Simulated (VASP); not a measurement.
# ScIr (Pm-3m) in VASP: a series of runs

ScIr is run at these levels: PBEsol; tasks: single point.

All numbers are computed with VASP 6.6.1; they aren't measurements. Logs are shortened: lines on timing, memory, paths and dates and some standing lists are left out, and cuts for length are marked.

**1. The cell of the first run**

Symmetry: Pm-3m, No. 221, cubic system. Conventional cell: a = 3.248 Å, b = 3.248 Å, c = 3.248 Å, α = 90.00°, β = 90.00°, γ = 90.00°. Within 3.7 Å of Sc (site symmetry m-3m) lie 8 Ir at 2.81 Å and 6 Sc at 3.25 Å. Within 3.7 Å of Ir (site symmetry m-3m) lie 8 Sc at 2.81 Å and 6 Ir at 3.25 Å.

**2. Single point, PBEsol**

The input, INCAR:

```
PREC = Accurate
ENCUT = 500
EDIFF = 1E-6
ISMEAR = 1
SIGMA = 0.1
LREAL = F
LASPH = T
NELM = 120
ALGO = Normal
ISIF = 2
LWAVE = F
LCHARG = T
GGA = PS
LELF = T
LVHAR = T
NBANDS = 17
GGA_COMPAT = F
```

The input, KPOINTS:

```
Automatic mesh
0
Gamma
  7 7 7
```

The input, POSCAR:

```
ScIr
1.0
    3.2481890486      0.0000000000      0.0000000000
    0.0000000000      3.2481890486      0.0000000000
    0.0000000000      0.0000000000      3.2481890486
Sc Ir
1 1
Direct
    0.5000000000      0.5000000000      0.5000000000
    0.0000000000      0.0000000000      0.0000000000
```

Potentials or basis: VASP PAW PBE potentials, release 64 (Sc_sv, Ir).

Command:

```
$ cat potpaw_PBE.64/Sc_sv/POTCAR potpaw_PBE.64/Ir/POTCAR > POTCAR
$ mpirun -np 1 vasp_std > vasp.out
```

OUTCAR:

```text
PREC = Accurate
   ENCUT = 500
   EDIFF = 1E-6
   ISMEAR = 1
   LREAL = F
   LASPH = T
   NELM = 120
   ISIF = 2
   GGA = PS

 ion  position               nearest neighbor table
   1  0.500  0.500  0.500-   2 2.81   2 2.81   2 2.81   2 2.81   2 2.81   2 2.81   2 2.81   2 2.81

   2  0.000  0.000  0.000-   1 2.81   1 2.81   1 2.81   1 2.81   1 2.81   1 2.81   1 2.81   1 2.81

  LATTYP: Found a simple cubic cell.
 ALAT       =     3.2481890486

  Lattice vectors:

 A1 = (   3.2481890486,   0.0000000000,   0.0000000000)
 A2 = (   0.0000000000,   3.2481890486,   0.0000000000)
 A3 = (   0.0000000000,   0.0000000000,   3.2481890486)

Analysis of symmetry for initial positions (statically):
=====================================================================
 Subroutine PRICEL returns:
 Original cell was already a primitive cell.

 Routine SETGRP: Setting up the symmetry group for a
 simple cubic supercell.

 Subroutine GETGRP returns: Found 48 space group operations
 (whereof 48 operations were pure point group operations)
 out of a pool of 48 trial point group operations.

The static configuration has the point symmetry O_h .

Analysis of symmetry for dynamics (positions and initial velocities):
=====================================================================
 Subroutine PRICEL returns:
 Original cell was already a primitive cell.

 Routine SETGRP: Setting up the symmetry group for a
 simple cubic supercell.

 Subroutine GETGRP returns: Found 48 space group operations
 (whereof 48 operations were pure point group operations)
 out of a pool of 48 trial point group operations.

The dynamic configuration has the point symmetry O_h .

 Subroutine INISYM returns: Found 48 space group operations
 (whereof 48 operations are pure point group operations),
 and found     1 'primitive' translations

----------------------------------------------------------------------------------------

                                     Primitive cell

  volume of cell :      34.2708

  direct lattice vectors                    reciprocal lattice vectors
     3.248189049  0.000000000  0.000000000     0.307863854  0.000000000  0.000000000
     0.000000000  3.248189049  0.000000000     0.000000000  0.307863854  0.000000000
     0.000000000  0.000000000  3.248189049     0.000000000  0.000000000  0.307863854

  length of vectors
     3.248189049  3.248189049  3.248189049     0.307863854  0.307863854  0.307863854

  position of ions in fractional coordinates (direct lattice)
     0.500000000  0.500000000  0.500000000
     0.000000000  0.000000000  0.000000000

  ion indices of the primitive-cell ions
   primitive index   ion index
                 1           1
                 2           2

----------------------------------------------------------------------------------------

 KPOINTS: Automatic mesh

Automatic generation of k-mesh.
 Grid dimensions read from file:
 generate k-points for:    7    7    7

 Generating k-lattice:

  Cartesian coordinates                     Fractional coordinates (reciprocal lattice)
     0.043980551  0.000000000  0.000000000     0.142857143  0.000000000  0.000000000
     0.000000000  0.043980551  0.000000000     0.000000000  0.142857143  0.000000000
     0.000000000  0.000000000  0.043980551     0.000000000  0.000000000  0.142857143

  Length of vectors
     0.043980551  0.043980551  0.043980551

  Shift w.r.t. Gamma in fractional coordinates (k-lattice)
     0.000000000  0.000000000  0.000000000

 Subroutine IBZKPT returns following result:
 ===========================================

 Found     20 irreducible k-points:

 Following reciprocal coordinates:
            Coordinates               Weight
  0.000000  0.000000  0.000000      1.000000
  0.142857  0.000000  0.000000      6.000000
  0.285714  0.000000  0.000000      6.000000
  0.428571  0.000000  0.000000      6.000000
  0.142857  0.142857  0.000000     12.000000
  0.285714  0.142857  0.000000     24.000000
[... 12 lines left out ...]
  0.428571  0.428571  0.285714     24.000000
  0.428571  0.428571  0.428571      8.000000
   k-points           NKPTS =     20   k-points in BZ     NKDIM =     20   number of bands    NBANDS=     17
   number of dos      NEDOS =    301   number of ions     NIONS =      2
   total plane-waves  NPLWV =  13824
   dimension x,y,z NGX =    24 NGY =   24 NGZ =   24
   dimension x,y,z NGXF=    48 NGYF=   48 NGZF=   48
   ions per type =               1   1
   NGX,Y,Z   is equivalent  to a cutoff of  12.28, 12.28, 12.28 a.u.
   NGXF,Y,Z  is equivalent  to a cutoff of  24.57, 24.57, 24.57 a.u.
 SYSTEM =  unknown system
   PREC   = accura    normal or accurate (medium, high low for compatibility)
   ISTART =      0    job   : 0-new  1-cont  2-samecut
   ICHARG =      2    charge: 1-file 2-atom 10-const
   ISPIN  =      1    spin polarized calculation?
   LNONCOLLINEAR =      F non collinear calculations
   LSORBIT =      F    spin-orbit coupling
   LASPH  =      T    aspherical Exc in radial PAW
   ENCUT  =  500.0 eV  36.75 Ry    6.06 a.u.   5.92  5.92  5.92*2*pi/ulx,y,z
   NELM   =    120;   NELMIN=  2; NELMDL= -5     # of ELM steps
   EDIFF  = 0.1E-05   stopping-criterion for ELM
   LREAL  =      F    real-space projection
   EDIFFG = 0.1E-04   stopping-criterion for IOM
   NSW    =      0    number of steps for IOM
   IBRION =     -1    ionic relax: 0-MD 1-quasi-New 2-CG
   NFREE  =      0    steps in history (QN), initial steepest desc. (CG)
   ISIF   =      2    stress and relaxation
   ISYM   =      2    0-nonsym 1-usesym 2-fastsym
   POTIM  = 0.5000    time-step for ionic-motion
   TEBEG  =    0.0;   TEEND  =   0.0 temperature during run
   PSTRESS=    0.0 pullay stress
   NELECT =      20.0000    total number of electrons
   NUPDOWN=      -1.0000    fix difference up-down
   EMIN   =  10.00;   EMAX   =-10.00  energy-range for DOS
   EFERMI =   0.00;   METHOD = LEGACY
   ISMEAR =     1;   SIGMA  =   0.10  broadening in eV -4-tet -1-fermi 0-gaus
   EFERMI_NEDOS =   21; number of points for ismear=-14 and -15
   IALGO  =     38    algorithm
   IMIX   =      4    mixing-type and parameters
     AMIX     =   0.40;   BMIX     =  1.00
     AMIX_MAG =   1.60;   BMIX_MAG =  1.00
  volume/ion in A,a.u.               =      17.14       115.64
  Fermi-wavevector in a.u.,A,eV,Ry     =   1.368076  2.585289 25.465096  1.871632
  Thomas-Fermi vector in A             =   2.494072
   LORBIT       =      0    0 simple, 1 ext, 2 COOP (PROOUT), +10 PAW based schemes
   GGA     = PS    functional components
   LHFCALC =     F    Hartree Fock is set to
   AEXX    =    0.0000 exact exchange contribution
   IVDW    =     0    specifies the selected vdW correction
   LEPSILON=     F    determine dielectric tensor
   LRPA    =     F    only Hartree local field effects (RPA)
 non-spin polarized calculation
 Methfessel and Paxton  Order N= 1 SIGMA  =   0.10
  energy-cutoff  :      500.00
  volume of cell :       34.27
 maximum number of plane-waves:       895
 NGX is ok and might be reduce to    24
   NGX = 11   NGY = 11   NGZ = 11

 number of electron      19.9999997 magnetization

 Free energy of the ion-electron system (eV)
  ---------------------------------------------------
  ext. energy  EPLUGINS =         0.00000000
  ---------------------------------------------------
  free energy    TOTEN  =       -18.47853016 eV

  energy without entropy =      -18.47873979  energy(sigma->0) =      -18.47860004

 E-fermi :   6.2930     XC(G=0): -12.2747

 val. band max:        6.2089667711   @ k =   0.4286   0.4286   0.0000
 cond. band min:       7.0621093984   @ k =   0.4286   0.4286   0.4286
 fundamental gap:      0.8531426273
 Fermi energy:         6.2929529928

 k-point     1 :       0.0000    0.0000    0.0000
  band No.  band energies     occupation
      1     -42.3420      2.00000
      2     -20.9668      2.00000
      3     -20.9668      2.00000
      4     -20.9668      2.00000
      5      -1.0489      2.00000
      6       2.0815      2.00000
[... 9 lines left out ...]
     16      14.6979      0.00000
     17      14.6979      0.00000

 k-point     2 :       0.1429    0.0000    0.0000
  band No.  band energies     occupation
      1     -42.3371      2.00000
      2     -21.0185      2.00000
      3     -20.9646      2.00000
      4     -20.9646      2.00000
      5      -0.6644      2.00000
      6       2.2371      2.00000
[... 9 lines left out ...]
     16      13.3793      0.00000
     17      15.9190      0.00000

 k-point     3 :       0.2857    0.0000    0.0000
  band No.  band energies     occupation
      1     -42.3261      2.00000
      2     -21.1328      2.00000
      3     -20.9598      2.00000
      4     -20.9598      2.00000
      5       0.3557      2.00000
      6       2.6450      2.00000
[... 9 lines left out ...]
     16      11.6124      0.00000
     17      18.3524      0.00000

 k-point     4 :       0.4286    0.0000    0.0000
  band No.  band energies     occupation
      1     -42.3172      2.00000
      2     -21.2229      2.00000
      3     -20.9559      2.00000
      4     -20.9559      2.00000
      5       1.4492      2.00000
      6       3.0670      2.00000
[... 9 lines left out ...]
     16      11.3359      0.00000
     17      20.9708      0.00000

 k-point     5 :       0.1429    0.1429    0.0000
  band No.  band energies     occupation
      1     -42.3324      2.00000
      2     -21.0215      2.00000
      3     -21.0077      2.00000
      4     -20.9619      2.00000
      5      -0.3026      2.00000
      6       2.4131      2.00000
[... 9 lines left out ...]
     16      14.0893      0.00000
     17      14.8457      0.00000

 k-point     6 :       0.2857    0.1429    0.0000
  band No.  band energies     occupation
      1     -42.3219      2.00000
      2     -21.1259      2.00000
      3     -21.0054      2.00000
      4     -20.9556      2.00000
      5       0.6378      2.00000
      6       2.7661      2.00000
[... 9 lines left out ...]
     16      12.1935      0.00000
     17      16.5525      0.00000

 k-point     7 :       0.4286    0.1429    0.0000
  band No.  band energies     occupation
      1     -42.3134      2.00000
      2     -21.2126      2.00000
      3     -20.9990      2.00000
      4     -20.9506      2.00000
      5       1.6177      2.00000
      6       3.1313      2.00000
[... 9 lines left out ...]
     16      11.3888      0.00000
     17      18.2402      0.00000

 k-point     8 :       0.2857    0.2857    0.0000
  band No.  band energies     occupation
      1     -42.3124      2.00000
      2     -21.1190      2.00000
      3     -21.0979      2.00000
      4     -20.9463      2.00000
      5       1.2593      2.00000
      6       2.8009      2.00000
[... 9 lines left out ...]
     16      12.4414      0.00000
     17      15.0178      0.00000
[... 123 lines left out ...]
      1     -42.3007      2.00000
      2     -21.1844      2.00000
      3     -21.0917      2.00000
      4     -20.9841      2.00000
      5       2.1711      2.00000
      6       2.7633      2.00000
[... 9 lines left out ...]
     16      12.1887      0.00000
     17      15.4869      0.00000

 k-point    16 :       0.4286    0.4286    0.1429
  band No.  band energies     occupation
      1     -42.2936      2.00000
      2     -21.1701      2.00000
      3     -21.1670      2.00000
      4     -20.9758      2.00000
      5       2.1714      2.00000
      6       2.3788      2.00000
[... 9 lines left out ...]
     16      12.1529      0.00000
     17      14.2444      0.00000

 k-point    17 :       0.2857    0.2857    0.2857
  band No.  band energies     occupation
      1     -42.2989      2.00000
      2     -21.0960      2.00000
      3     -21.0917      2.00000
      4     -21.0917      2.00000
      5       2.5328      2.00000
      6       3.5733      2.00000
[... 9 lines left out ...]
     16      14.4343      0.00000
     17      15.2895      0.00000

 k-point    18 :       0.4286    0.2857    0.2857
  band No.  band energies     occupation
      1     -42.2915      2.00000
      2     -21.1730      2.00000
      3     -21.0882      2.00000
      4     -21.0809      2.00000
      5       2.8691      2.00000
      6       3.2870      2.00000
[... 9 lines left out ...]
     16      13.2983      0.00000
     17      14.5863      0.00000

 k-point    19 :       0.4286    0.4286    0.2857
  band No.  band energies     occupation
      1     -42.2840      2.00000
      2     -21.1642      2.00000
      3     -21.1636      2.00000
      4     -21.0788      2.00000
      5       2.8225      2.00000
      6       3.3889      2.00000
[... 9 lines left out ...]
     16      13.3042      0.00000
     17      13.8230      0.00000

 k-point    20 :       0.4286    0.4286    0.4286
  band No.  band energies     occupation
      1     -42.2763      2.00000
      2     -21.1609      2.00000
      3     -21.1609      2.00000
      4     -21.1587      2.00000
      5       3.1366      2.00000
      6       3.3044      2.00000
[... 9 lines left out ...]
     16      14.5606      0.00000
     17      15.7178      0.00000

------------------------ aborting loop because EDIFF is reached ----------------------------------------

  FORCE on cell =-STRESS in cart. coord.  units (eV):
  Direction    XX          YY          ZZ          XY          YZ          ZX
  --------------------------------------------------------------------------------------
  -------------------------------------------------------------------------------------
  Total       -1.8863497     -1.8863497     -1.8863497      0.0000000      0.0000000      0.0000000
  in kB      -88.1878801    -88.1878801    -88.1878801      0.0000000      0.0000000      0.0000000
  external PRESSURE =     -88.1878801 kB  Pullay stress =       0.0000000 kB

 VOLUME and BASIS-vectors are now :
 -----------------------------------------------------------------------------
  energy-cutoff  :      500.00
  volume of cell :       34.27
      direct lattice vectors                 reciprocal lattice vectors
     3.248189049  0.000000000  0.000000000     0.307863854  0.000000000  0.000000000
     0.000000000  3.248189049  0.000000000     0.000000000  0.307863854  0.000000000
     0.000000000  0.000000000  3.248189049     0.000000000  0.000000000  0.307863854

 POSITION                                       TOTAL-FORCE (eV/Angst)
 -----------------------------------------------------------------------------------
      1.62409      1.62409      1.62409         0.000000      0.000000      0.000000
      0.00000      0.00000      0.00000         0.000000      0.000000      0.000000
 -----------------------------------------------------------------------------------
    total drift:                                0.000000      0.000000     -0.000000

  FREE ENERGIE OF THE ION-ELECTRON SYSTEM (eV)
  ---------------------------------------------------
  free  energy   TOTEN  =       -18.4785301613 eV

  energy  without entropy=      -18.4787397909  energy(sigma->0) =      -18.47860004
```

It took 8.4 s on 1 thread of AMD EPYC 7R13 (Zen 3), shared host; peak memory 0.12 GiB.

Results:

* Free energy: -18.4785 eV
* Pressure: -8.8 GPa
* Band gap on the k mesh: 0.85 eV (least direct gap 1.54 eV)

Levels at points of the mesh, in eV from the valence-band top:
```
           k point  band 8  band 9  band 10  band 11  band 12  band 13
(0.00, 0.00, 0.00)   -1.19   -1.19    -1.19     2.72     2.72     4.71
```

Caveat: the cell stands under tension; the PAW data sets were made with another functional, which shifts forces and pressure a little; spin-orbit coupling is left out, which moves the levels of the heavy elements; an odd mesh through Γ misses points on the zone boundary, where band edges can lie.

**3. Single point, PBEsol**

This run uses another cell than the first one, of 17.46 Å³/atom.

The input, INCAR:

```
SYSTEM = ScIr
  ALGO = Normal
  EDIFF = 1E-6
  ENCUT = 500
  GGA = PS
  GGA_COMPAT = .FALSE.
  ISIF = 2
  ISMEAR = 1
  LASPH = .TRUE.
  LCHARG = .FALSE.
  LREAL = .FALSE.
  LWAVE = .FALSE.
  NBANDS = 17
  NELM = 120
  PREC = Accurate
  SIGMA = 0.1
```

The input, KPOINTS:

```
k-points
0
G
  7 7 7
  0 0 0
```

The input, POSCAR:

```
ScIr
1.0
    3.2688787087      0.0000000000      0.0000000000
    0.0000000000      3.2688787087      0.0000000000
    0.0000000000      0.0000000000      3.2688787087
Sc Ir
1 1
Direct
    0.5000000000      0.5000000000      0.5000000000
    0.0000000000      0.0000000000      0.0000000000
```

Potentials or basis: VASP PAW PBE potentials, release 64 (Sc_sv, Ir).

Command:

```
$ cat potpaw_PBE.64/Sc_sv/POTCAR potpaw_PBE.64/Ir/POTCAR > POTCAR
$ mpirun -np 1 vasp_std > vasp.out
```

OUTCAR:

```text
SYSTEM = ScIr
   EDIFF = 1E-6
   ENCUT = 500
   GGA = PS
   ISIF = 2
   ISMEAR = 1
   LASPH = .TRUE.
   LREAL = .FALSE.
   NELM = 120
   PREC = Accurate

 ion  position               nearest neighbor table
   1  0.500  0.500  0.500-   2 2.83   2 2.83   2 2.83   2 2.83   2 2.83   2 2.83   2 2.83   2 2.83

   2  0.000  0.000  0.000-   1 2.83   1 2.83   1 2.83   1 2.83   1 2.83   1 2.83   1 2.83   1 2.83

  LATTYP: Found a simple cubic cell.
 ALAT       =     3.2688787087

  Lattice vectors:

[... 581 lines left out ...]
------------------------ aborting loop because EDIFF is reached ----------------------------------------

  FORCE on cell =-STRESS in cart. coord.  units (eV):
  Direction    XX          YY          ZZ          XY          YZ          ZX
  --------------------------------------------------------------------------------------
  -------------------------------------------------------------------------------------
  Total       -2.4940324     -2.4940324     -2.4940324     -0.0000000     -0.0000000     -0.0000000
  in kB     -114.3974262   -114.3974262   -114.3974262     -0.0000000     -0.0000000     -0.0000000
  external PRESSURE =    -114.3974262 kB  Pullay stress =       0.0000000 kB

 VOLUME and BASIS-vectors are now :
 -----------------------------------------------------------------------------
  energy-cutoff  :      500.00
  volume of cell :       34.93
      direct lattice vectors                 reciprocal lattice vectors
     3.268878709  0.000000000  0.000000000     0.305915297  0.000000000  0.000000000
     0.000000000  3.268878709  0.000000000     0.000000000  0.305915297  0.000000000
     0.000000000  0.000000000  3.268878709     0.000000000  0.000000000  0.305915297

 POSITION                                       TOTAL-FORCE (eV/Angst)
 -----------------------------------------------------------------------------------
      1.63444      1.63444      1.63444         0.000000      0.000000      0.000000
      0.00000      0.00000      0.00000         0.000000      0.000000      0.000000
 -----------------------------------------------------------------------------------
    total drift:                                0.000000      0.000000     -0.000000

  FREE ENERGIE OF THE ION-ELECTRON SYSTEM (eV)
  ---------------------------------------------------
  free  energy   TOTEN  =       -18.4371368255 eV

  energy  without entropy=      -18.4373498844  energy(sigma->0) =      -18.43720785
```

Run time: 8.2 s. Hardware: 1 thread of AMD EPYC 7R13 (Zen 3), shared host; peak memory 0.11 GiB.

What came out:

| Property | Result |
| --- | --- |
| Free energy | -18.4371 eV |
| Pressure | -11.4 GPa |
| Band gap on the k mesh | 0.85 eV (least direct gap 1.54 eV) |

Caveat: the cell stands under tension; the PAW data sets were made with another functional, which shifts forces and pressure a little; spin-orbit coupling is left out, which moves the levels of the heavy elements; an odd mesh through Γ misses points on the zone boundary, where band edges can lie.
